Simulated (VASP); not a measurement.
# ScZn (P1) in VASP: further runs, part 3 of 3

VASP 6.6.1.

**6. Single point, PBEsol**

INCAR

```
ALGO = Normal ; EDIFF = 1E-7
ENCUT = 520 ; GGA = PS
ISIF = 2 ; ISMEAR = -1
LASPH = True ; LCHARG = False
LREAL = False ; LWAVE = False
NBANDS = 31 ; NELM = 100
PREC = Accurate ; SIGMA = 0.08
```

KPOINTS

```
k-points
0
Gamma
  3 6 6
```

POSCAR

```
ScZn
1.0
    6.6680373800      0.0000000000      0.0000000000
    0.0000000000      3.3340186900      0.0000000000
    0.0000000000      0.0000000000      3.3340186900
Sc Zn
2 2
Direct
    0.0003549770     -0.0120632197      0.0201306610
    0.5018307201     -0.0029777877     -0.0049333857
    0.2513678170      0.5039023941      0.4958517494
    0.7471292850      0.5064401724      0.4936981922
```

Potentials or basis: VASP PAW PBE potentials, release 64 (Sc_sv, Zn).

Launch:

```
cat potpaw_PBE.64/Sc_sv/POTCAR potpaw_PBE.64/Zn/POTCAR > POTCAR
mpirun -np 1 vasp_std > vasp.out
```

OUTCAR:

```text
EDIFF = 1E-7
   ENCUT = 520
   GGA = PS
   ISIF = 2
   ISMEAR = -1
   LASPH = True
   LREAL = False
   NELM = 100
   PREC = Accurate

 ion  position               nearest neighbor table
   1  0.000  0.988  0.020-   4 2.81   3 2.81   3 2.88   4 2.89   3 2.91   4 2.92   3 2.97   4 2.99
                             2 3.33   2 3.35
   2  0.502  0.997  0.995-   4 2.85   4 2.85   3 2.87   3 2.88   4 2.89   4 2.89   3 2.90   3 2.90
                             1 3.33   1 3.35
   3  0.251  0.504  0.496-   1 2.81   2 2.87   1 2.88   2 2.88   2 2.90   2 2.90   1 2.91   1 2.97

   4  0.747  0.506  0.494-   1 2.81   2 2.85   2 2.85   2 2.89   1 2.89   2 2.89   1 2.92   1 2.99

  LATTYP: Found a simple tetragonal cell.
 ALAT       =     3.3340186900
 C/A-ratio  =     2.0000000000

  Lattice vectors:

 A1 = (   0.0000000000,   3.3340186900,   0.0000000000)
 A2 = (   0.0000000000,   0.0000000000,   3.3340186900)
 A3 = (   6.6680373800,   0.0000000000,   0.0000000000)

Analysis of symmetry for initial positions (statically):
=====================================================================
 Subroutine PRICEL returns:
[... 171 lines left out ...]
  ---------------------------------------------------
  free energy    TOTEN  =       -17.95726623 eV

  energy without entropy =      -17.87930861  energy(sigma->0) =      -17.91828742

 E-fermi :   3.6285     XC(G=0): -10.9972

 val. band max:        3.6157707911   @ k =   0.0000   0.1667   0.1667
 cond. band min:       3.6417259297   @ k =   0.3333   0.1667  -0.1667
 fundamental gap:      0.0259551386
 Fermi energy:         3.6285107475

 k-point     1 :       0.0000    0.0000    0.0000
  band No.  band energies     occupation
      1     -45.8071      2.00000
      2     -45.7806      2.00000
      3     -24.6290      2.00000
      4     -24.4429      2.00000
      5     -24.4414      2.00000
      6     -24.4383      2.00000
[... 805 lines left out ...]
     30       5.9263      0.00000
     31       7.8716      0.00000

 [... further k-points ...]
[... 5 lines left out ...]
  --------------------------------------------------------------------------------------
  -------------------------------------------------------------------------------------
  Total       -0.9485103     -0.9500703     -0.9645506     -0.0114398     -0.0569511      0.0093509
  in kB      -20.5030531    -20.5367745    -20.8497807     -0.2472837     -1.2310583      0.2021287
  external PRESSURE =     -20.6298695 kB  Pullay stress =       0.0000000 kB

 VOLUME and BASIS-vectors are now :
 -----------------------------------------------------------------------------
  energy-cutoff  :      520.00
  volume of cell :       74.12
      direct lattice vectors                 reciprocal lattice vectors
     6.668037380  0.000000000  0.000000000     0.149969165  0.000000000  0.000000000
     0.000000000  3.334018690  0.000000000     0.000000000  0.299938331  0.000000000
     0.000000000  0.000000000  3.334018690     0.000000000  0.000000000  0.299938331

 POSITION                                       TOTAL-FORCE (eV/Angst)
 -----------------------------------------------------------------------------------
      0.00237      3.29380      0.06712        -0.003808      0.215304     -0.331263
      3.34623      3.32409      3.31757        -0.081873      0.087858      0.032861
      1.67613      1.68002      1.65318         0.015146     -0.133830      0.137068
      4.98189      1.68848      1.64600         0.070535     -0.169332      0.161334
 -----------------------------------------------------------------------------------
    total drift:                               -0.000344      0.000151     -0.000233

  FREE ENERGIE OF THE ION-ELECTRON SYSTEM (eV)
  ---------------------------------------------------
  free  energy   TOTEN  =       -17.9572662282 eV

  energy  without entropy=      -17.8793086070  energy(sigma->0) =      -17.91828742
```

OSZICAR:

```text
N       E                     dE             d eps       ncg     rms          rms(c)
DAV:   1     0.502704947738E+03    0.50270E+03   -0.21115E+04  3480   0.191E+03
DAV:   2     0.186732378279E+02   -0.48403E+03   -0.47462E+03  3680   0.584E+02
DAV:   3    -0.194530071900E+02   -0.38126E+02   -0.36918E+02  4992   0.191E+02
DAV:   4    -0.203896249772E+02   -0.93662E+00   -0.93048E+00  5074   0.271E+01
DAV:   5    -0.204092321434E+02   -0.19607E-01   -0.19595E-01  4856   0.383E+00    0.101E+01
DAV:   6    -0.181231235628E+02    0.22861E+01   -0.62566E+00  4811   0.263E+01    0.320E+00
DAV:   7    -0.179857855062E+02    0.13734E+00   -0.95401E-01  5249   0.718E+00    0.127E+00
DAV:   8    -0.179691169056E+02    0.16669E-01   -0.11979E-01  5073   0.358E+00    0.928E-01
DAV:   9    -0.179632485606E+02    0.58683E-02   -0.65053E-02  5154   0.168E+00    0.545E-01
DAV:  10    -0.179575211170E+02    0.57274E-02   -0.17673E-02  5232   0.117E+00    0.114E-01
DAV:  11    -0.179572750604E+02    0.24606E-03   -0.28248E-03  5095   0.436E-01    0.359E-02
DAV:  12    -0.179572665368E+02    0.85236E-05   -0.14823E-04  5332   0.149E-01    0.107E-02
DAV:  13    -0.179572662871E+02    0.24976E-06   -0.11540E-05  4424   0.700E-02    0.439E-03
DAV:  14    -0.179572662118E+02    0.75211E-07   -0.26842E-06  4919   0.229E-02    0.185E-03
DAV:  15    -0.179572662282E+02   -0.16322E-07   -0.47424E-07  3519   0.834E-03
   1 F= -.17957266E+02 E0= -.17918287E+02  d E =-.779576E-01
```

stdout:

```text
POSCAR found type information on POSCAR ScZn
 POSCAR found :  2 types and       4 ions
 scaLAPACK will be used
 -----------------------------------------------------------------------------
|                                                                             |
|                                                                             |
|     You enforced a specific xc type in the INCAR file but a different       |
|     I HOPE YOU KNOW WHAT YOU ARE DOING!                                     |
|                                                                             |
 -----------------------------------------------------------------------------

 LDA part: xc-table for (Slater+PW92), standard interpolation
 POSCAR, INCAR and KPOINTS ok, starting setup
 FFT: planning ... GRIDC
 FFT: planning ... GRID_SOFT
 FFT: planning ... GRID
 WAVECAR not read
 entering main loop
```

It took 95 s on 1 thread of AMD EPYC 9R45 (Zen 5), shared host; peak memory 0.23 GiB.

Results:

```
Free energy            : -17.9573 eV
Pressure               : -2.1 GPa
Largest force          : 0.395 eV/Å
Band gap on the k mesh : none (metal or under the smearing width)
```

Forces on the atoms (eV/Å):
```
Sc  -0.004  0.215 -0.331
Sc  -0.082  0.088  0.033
Zn   0.015 -0.134  0.137
Zn   0.071 -0.169  0.161
```

Stress tensor (GPa, compression positive):
```
-2.05 -0.02  0.02
-0.02 -2.05 -0.12
 0.02 -0.12 -2.08
```

Levels at points of the mesh, in eV from the Fermi level:
| k point | band 19 | band 20 | band 21 | band 22 | band 23 | band 24 | band 25 | band 26 | band 27 | band 28 |
| --- | --- | --- | --- | --- | --- | --- | --- | --- | --- | --- |
| (0.00, 0.00, 0.00) | -6.85 | -4.44 | -3.66 | 0.06 | 0.07 | 0.35 | 1.21 | 1.22 | 2.94 | 2.94 |
| (0.00, 0.50, 0.00) | -4.44 | -3.66 | -3.59 | -0.62 | -0.61 | 0.23 | 0.36 | 1.21 | 1.22 | 2.13 |
| (0.00, 0.00, 0.50) | -4.45 | -3.66 | -3.59 | -0.62 | -0.62 | 0.23 | 0.36 | 1.22 | 1.22 | 2.13 |
| (0.00, 0.50, 0.50) | -3.59 | -1.72 | -1.72 | -1.72 | -0.62 | -0.61 | 0.24 | 0.77 | 2.12 | 2.16 |

Caveat: the PAW data sets were made with another functional, which shifts forces and pressure a little.
